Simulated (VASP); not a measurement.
# RbLuS2 (R-3m) in VASP: single point with PBEsol

Aim: the single point of RbLuS2 with PBEsol.

Program: VASP 6.6.1. These are calculated values, not measurements. Logs are shortened: lines on timing, memory, paths and dates and some standing lists are left out, and cuts for length are marked.

## Step 1: The cell of the first run

Symmetry: R-3m, No. 166, trigonal system. The conventional cell has a = 3.969 Å, b = 3.969 Å, c = 22.713 Å, α = 90.00°, β = 90.00°, γ = 120.00°. Within 3.6 Å of Lu (site symmetry -3m) lie 6 S at 2.71 Å. S (site symmetry 3m) has 3 Lu at 2.71 Å and 3 Rb at 3.28 Å and 3 S at 3.69 Å within 3.7 Å. Rb (site symmetry -3m) has 6 S at 3.28 Å and 6 Rb at 3.97 Å and 6 Lu at 4.43 Å within 4.5 Å.

## Step 2: Single point, PBEsol

File INCAR:

```
SYSTEM = RbLuS2
ALGO = Normal
EDIFF = 1E-6
ENCUT = 520
GGA = PS
ISIF = 2
ISMEAR = -1
LASPH = .True.
LCHARG = .False.
LREAL = .False.
LWAVE = .False.
NBANDS = 31
NELM = 100
PREC = Accurate
SIGMA = 0.0694
```

File KPOINTS:

```
k-points
0
Gamma
  8 8 8
  0 0 0
```

File POSCAR:

```
RbLuS2
1.0
    1.9845540000      3.4373410000      0.0000000000
   -1.9845540000      3.4373410000      0.0000000000
    0.0000000000     -2.2915610000      7.5709130000
Lu S Rb
1 2 1
Direct
    0.5000000000      0.5000000000      0.5000000000
    0.2303000000      0.2303000000      0.6909000000
    0.7697000000      0.7697000000      0.3091000000
    0.0000000000      0.0000000000      0.0000000000
```

Potentials or basis: VASP PAW PBE potentials, release 64 (Lu, S, Rb_sv).

Started as:

```bash
$ cat potpaw_PBE.64/Lu/POTCAR potpaw_PBE.64/S/POTCAR potpaw_PBE.64/Rb_sv/POTCAR > POTCAR
$ mpirun -np 1 vasp_std > vasp.out
```

OUTCAR:

```text
SYSTEM = RbLuS2
   EDIFF = 1E-6
   ENCUT = 520
   GGA = PS
   ISIF = 2
   ISMEAR = -1
   LASPH = .True.
   LREAL = .False.
   NELM = 100
   PREC = Accurate

 ion  position               nearest neighbor table
   1  0.500  0.500  0.500-   2 2.71   3 2.71   2 2.71   2 2.71   3 2.71   3 2.71   4 4.43   4 4.43
                             4 4.43   4 4.43   4 4.43   4 4.43
   2  0.230  0.230  0.691-   1 2.71   1 2.71   1 2.71   4 3.28   4 3.28   4 3.28
   3  0.770  0.770  0.309-   1 2.71   1 2.71   1 2.71   4 3.28   4 3.28   4 3.28
   4  0.000  0.000  0.000-   2 3.28   3 3.28   3 3.28   3 3.28   2 3.28   2 3.28   1 4.43   1 4.43
                             1 4.43   1 4.43   1 4.43   1 4.43

  LATTYP: Found a trigonal (rhomboedric) cell.
 ALAT       =     7.9101194707
 COS(alpha) =     0.8741104297

  Lattice vectors:

 A1 = (   1.9845540000,   1.1457800000,   7.5709130000)
 A2 = (  -1.9845540000,   1.1457800000,   7.5709130000)
 A3 = (   0.0000000000,  -2.2915610000,   7.5709130000)

Analysis of symmetry for initial positions (statically):
=====================================================================
 Subroutine PRICEL returns:
 Original cell was already a primitive cell.

 Routine SETGRP: Setting up the symmetry group for a
 trigonal (rhombohedral) supercell.

 Subroutine GETGRP returns: Found 12 space group operations
 (whereof 12 operations were pure point group operations)
 out of a pool of 12 trial point group operations.

The static configuration has the point symmetry D_3d.

Analysis of symmetry for dynamics (positions and initial velocities):
=====================================================================
 Subroutine PRICEL returns:
 Original cell was already a primitive cell.

 Routine SETGRP: Setting up the symmetry group for a
 trigonal (rhombohedral) supercell.

 Subroutine GETGRP returns: Found 12 space group operations
 (whereof 12 operations were pure point group operations)
 out of a pool of 12 trial point group operations.

The dynamic configuration has the point symmetry D_3d.

 Subroutine INISYM returns: Found 12 space group operations
 (whereof 12 operations are pure point group operations),
 and found     1 'primitive' translations

----------------------------------------------------------------------------------------

                                     Primitive cell

  volume of cell :     103.2913

[... 86 lines left out ...]
   ISPIN  =      1    spin polarized calculation?
   LNONCOLLINEAR =      F non collinear calculations
   LSORBIT =      F    spin-orbit coupling
   LASPH  =      T    aspherical Exc in radial PAW
   ENCUT  =  520.0 eV  38.22 Ry    6.18 a.u.   7.38  7.38 14.71*2*pi/ulx,y,z
   NELM   =    100;   NELMIN=  2; NELMDL= -5     # of ELM steps
   EDIFF  = 0.1E-05   stopping-criterion for ELM
   LREAL  =      F    real-space projection
   EDIFFG = 0.1E-04   stopping-criterion for IOM
   NSW    =      0    number of steps for IOM
   IBRION =     -1    ionic relax: 0-MD 1-quasi-New 2-CG
   NFREE  =      0    steps in history (QN), initial steepest desc. (CG)
   ISIF   =      2    stress and relaxation
   ISYM   =      2    0-nonsym 1-usesym 2-fastsym
   POTIM  = 0.5000    time-step for ionic-motion
   TEBEG  =    0.0;   TEEND  =   0.0 temperature during run
   PSTRESS=    0.0 pullay stress
   NELECT =      46.0000    total number of electrons
   NUPDOWN=      -1.0000    fix difference up-down
   EMIN   =  10.00;   EMAX   =-10.00  energy-range for DOS
   EFERMI =   0.00;   METHOD = LEGACY
   ISMEAR =    -1;   SIGMA  =   0.07  broadening in eV -4-tet -1-fermi 0-gaus
   EFERMI_NEDOS =   21; number of points for ismear=-14 and -15
   IALGO  =     38    algorithm
   IMIX   =      4    mixing-type and parameters
     AMIX     =   0.40;   BMIX     =  1.00
     AMIX_MAG =   1.60;   BMIX_MAG =  1.00
  volume/ion in A,a.u.               =      25.82       174.26
  Fermi-wavevector in a.u.,A,eV,Ry     =   1.250181  2.362499 21.265255  1.562952
  Thomas-Fermi vector in A             =   2.384187
   LORBIT       =      0    0 simple, 1 ext, 2 COOP (PROOUT), +10 PAW based schemes
   GGA     = PS    functional components
   LHFCALC =     F    Hartree Fock is set to
   AEXX    =    0.0000 exact exchange contribution
   IVDW    =     0    specifies the selected vdW correction
   LEPSILON=     F    determine dielectric tensor
   LRPA    =     F    only Hartree local field effects (RPA)
 non-spin polarized calculation
  energy-cutoff  :      520.00
  volume of cell :      103.29
 maximum number of plane-waves:      2812
 NGX is ok and might be reduce to    30
   NGX = 15   NGY = 15   NGZ = 29

 number of electron      46.0000000 magnetization

 Free energy of the ion-electron system (eV)
  ---------------------------------------------------
  ext. energy  EPLUGINS =         0.00000000
  ---------------------------------------------------
  free energy    TOTEN  =       -22.11651218 eV

  energy without entropy =      -22.11651216  energy(sigma->0) =      -22.11651217

 E-fermi :   2.8709     XC(G=0):  -9.4883

 val. band max:        1.7887085871   @ k =   0.0000   0.0000   0.0000
 cond. band min:       3.9240338877   @ k =   0.5000   0.5000  -0.0000
 fundamental gap:      2.1353253006
 Fermi energy:         2.8709163179

 k-point     1 :       0.0000    0.0000    0.0000
  band No.  band energies     occupation
      1     -53.1974      2.00000
      2     -24.1555      2.00000
      3     -23.9311      2.00000
      4     -23.8180      2.00000
      5     -23.8179      2.00000
      6      -9.9557      2.00000
[... 805 lines left out ...]
     30       7.7703      0.00000
     31       8.3850      0.00000

 [... further k-points ...]
[... 5 lines left out ...]
  --------------------------------------------------------------------------------------
  -------------------------------------------------------------------------------------
  Total       -0.7483399     -0.7483367     -0.5448882      0.0000000      0.0000000      0.0000000
  in kB      -11.6076875    -11.6076379     -8.4518965      0.0000000      0.0000004      0.0000000
  external PRESSURE =     -10.5557406 kB  Pullay stress =       0.0000000 kB

 VOLUME and BASIS-vectors are now :
 -----------------------------------------------------------------------------
  energy-cutoff  :      520.00
  volume of cell :      103.29
      direct lattice vectors                 reciprocal lattice vectors
     1.984554000  3.437341000  0.000000000     0.251945777  0.145461274  0.044028162
    -1.984554000  3.437341000  0.000000000    -0.251945777  0.145461274  0.044028162
     0.000000000 -2.291561000  7.570913000     0.000000000  0.000000000  0.132084466

 POSITION                                       TOTAL-FORCE (eV/Angst)
 -----------------------------------------------------------------------------------
      0.00000      2.29156      3.78546        -0.000000      0.000000      0.000000
      0.00000     -0.00000      5.23074         0.000000      0.000000     -0.097035
      0.00000      4.58312      2.34017         0.000000     -0.000000      0.097035
      0.00000      0.00000      0.00000         0.000000      0.000000      0.000000
 -----------------------------------------------------------------------------------
    total drift:                               -0.000000      0.000000      0.000000

  FREE ENERGIE OF THE ION-ELECTRON SYSTEM (eV)
  ---------------------------------------------------
  free  energy   TOTEN  =       -22.1165121799 eV

  energy  without entropy=      -22.1165121626  energy(sigma->0) =      -22.11651217
```

OSZICAR:

```text
N       E                     dE             d eps       ncg     rms          rms(c)
DAV:   1     0.327862931255E+03    0.32786E+03   -0.19333E+04  5878   0.388E+03
DAV:   2     0.193903285162E+02   -0.30847E+03   -0.29090E+03  5213   0.639E+02
DAV:   3    -0.200812909563E+02   -0.39472E+02   -0.38854E+02  5351   0.121E+02
DAV:   4    -0.231040223128E+02   -0.30227E+01   -0.30057E+01  6800   0.318E+01
DAV:   5    -0.232077165617E+02   -0.10369E+00   -0.10359E+00  5807   0.432E+00    0.849E+00
DAV:   6    -0.221483695247E+02    0.10593E+01   -0.18054E+00  6820   0.589E+01    0.562E+00
DAV:   7    -0.221280833066E+02    0.20286E-01   -0.20188E+00  5236   0.622E+00    0.283E+00
DAV:   8    -0.221157883396E+02    0.12295E-01   -0.22677E-01  5551   0.539E+00    0.104E+00
DAV:   9    -0.221157943674E+02   -0.60277E-05   -0.21376E-02  5907   0.197E+00    0.340E-01
DAV:  10    -0.221159622791E+02   -0.16791E-03   -0.44598E-03  6966   0.591E-01    0.221E-01
DAV:  11    -0.221164799987E+02   -0.51772E-03   -0.98021E-04  5149   0.247E-01    0.761E-02
DAV:  12    -0.221165042367E+02   -0.24238E-04   -0.19601E-04  5530   0.136E-01    0.235E-02
DAV:  13    -0.221165137157E+02   -0.94790E-05   -0.10847E-04  5503   0.867E-02    0.134E-02
DAV:  14    -0.221165125318E+02    0.11839E-05   -0.25076E-05  5789   0.412E-02    0.857E-03
DAV:  15    -0.221165121799E+02    0.35189E-06   -0.45660E-06  4824   0.176E-02
   1 F= -.22116512E+02 E0= -.22116512E+02  d E =-.173065E-07
```

stdout:

```text
POSCAR found type information on POSCAR LuS Rb
 POSCAR found :  3 types and       4 ions
 scaLAPACK will be used
 -----------------------------------------------------------------------------
|                                                                             |
|                                                                             |
|     You enforced a specific xc type in the INCAR file but a different       |
|     I HOPE YOU KNOW WHAT YOU ARE DOING!                                     |
|                                                                             |
 -----------------------------------------------------------------------------

 LDA part: xc-table for (Slater+PW92), standard interpolation
 POSCAR, INCAR and KPOINTS ok, starting setup
 FFT: planning ... GRIDC
 FFT: planning ... GRID_SOFT
 FFT: planning ... GRID
 WAVECAR not read
 entering main loop
```

Wall time 2.9 min (1 thread of AMD EPYC 7R13 (Zen 3), shared host); peak memory 0.34 GiB.

Results:

| Property | Result |
| --- | --- |
| Free energy | -22.1165 eV |
| Pressure | -1.1 GPa |
| Largest force | 0.097 eV/Å |
| Band gap on the k mesh | 2.14 eV (least direct gap 2.95 eV) |

Forces in eV/Å, atoms in the order of the input:
```
Lu   0.000  0.000  0.000
S    0.000  0.000 -0.097
S    0.000  0.000  0.097
Rb   0.000  0.000  0.000
```

Stress tensor (GPa, compression positive):
```
-1.16  0.00  0.00
 0.00 -1.16  0.00
 0.00  0.00 -0.85
```

Caveat: the PAW data sets were made with another functional, which shifts forces and pressure a little; spin-orbit coupling is left out, which moves the levels of the heavy elements.
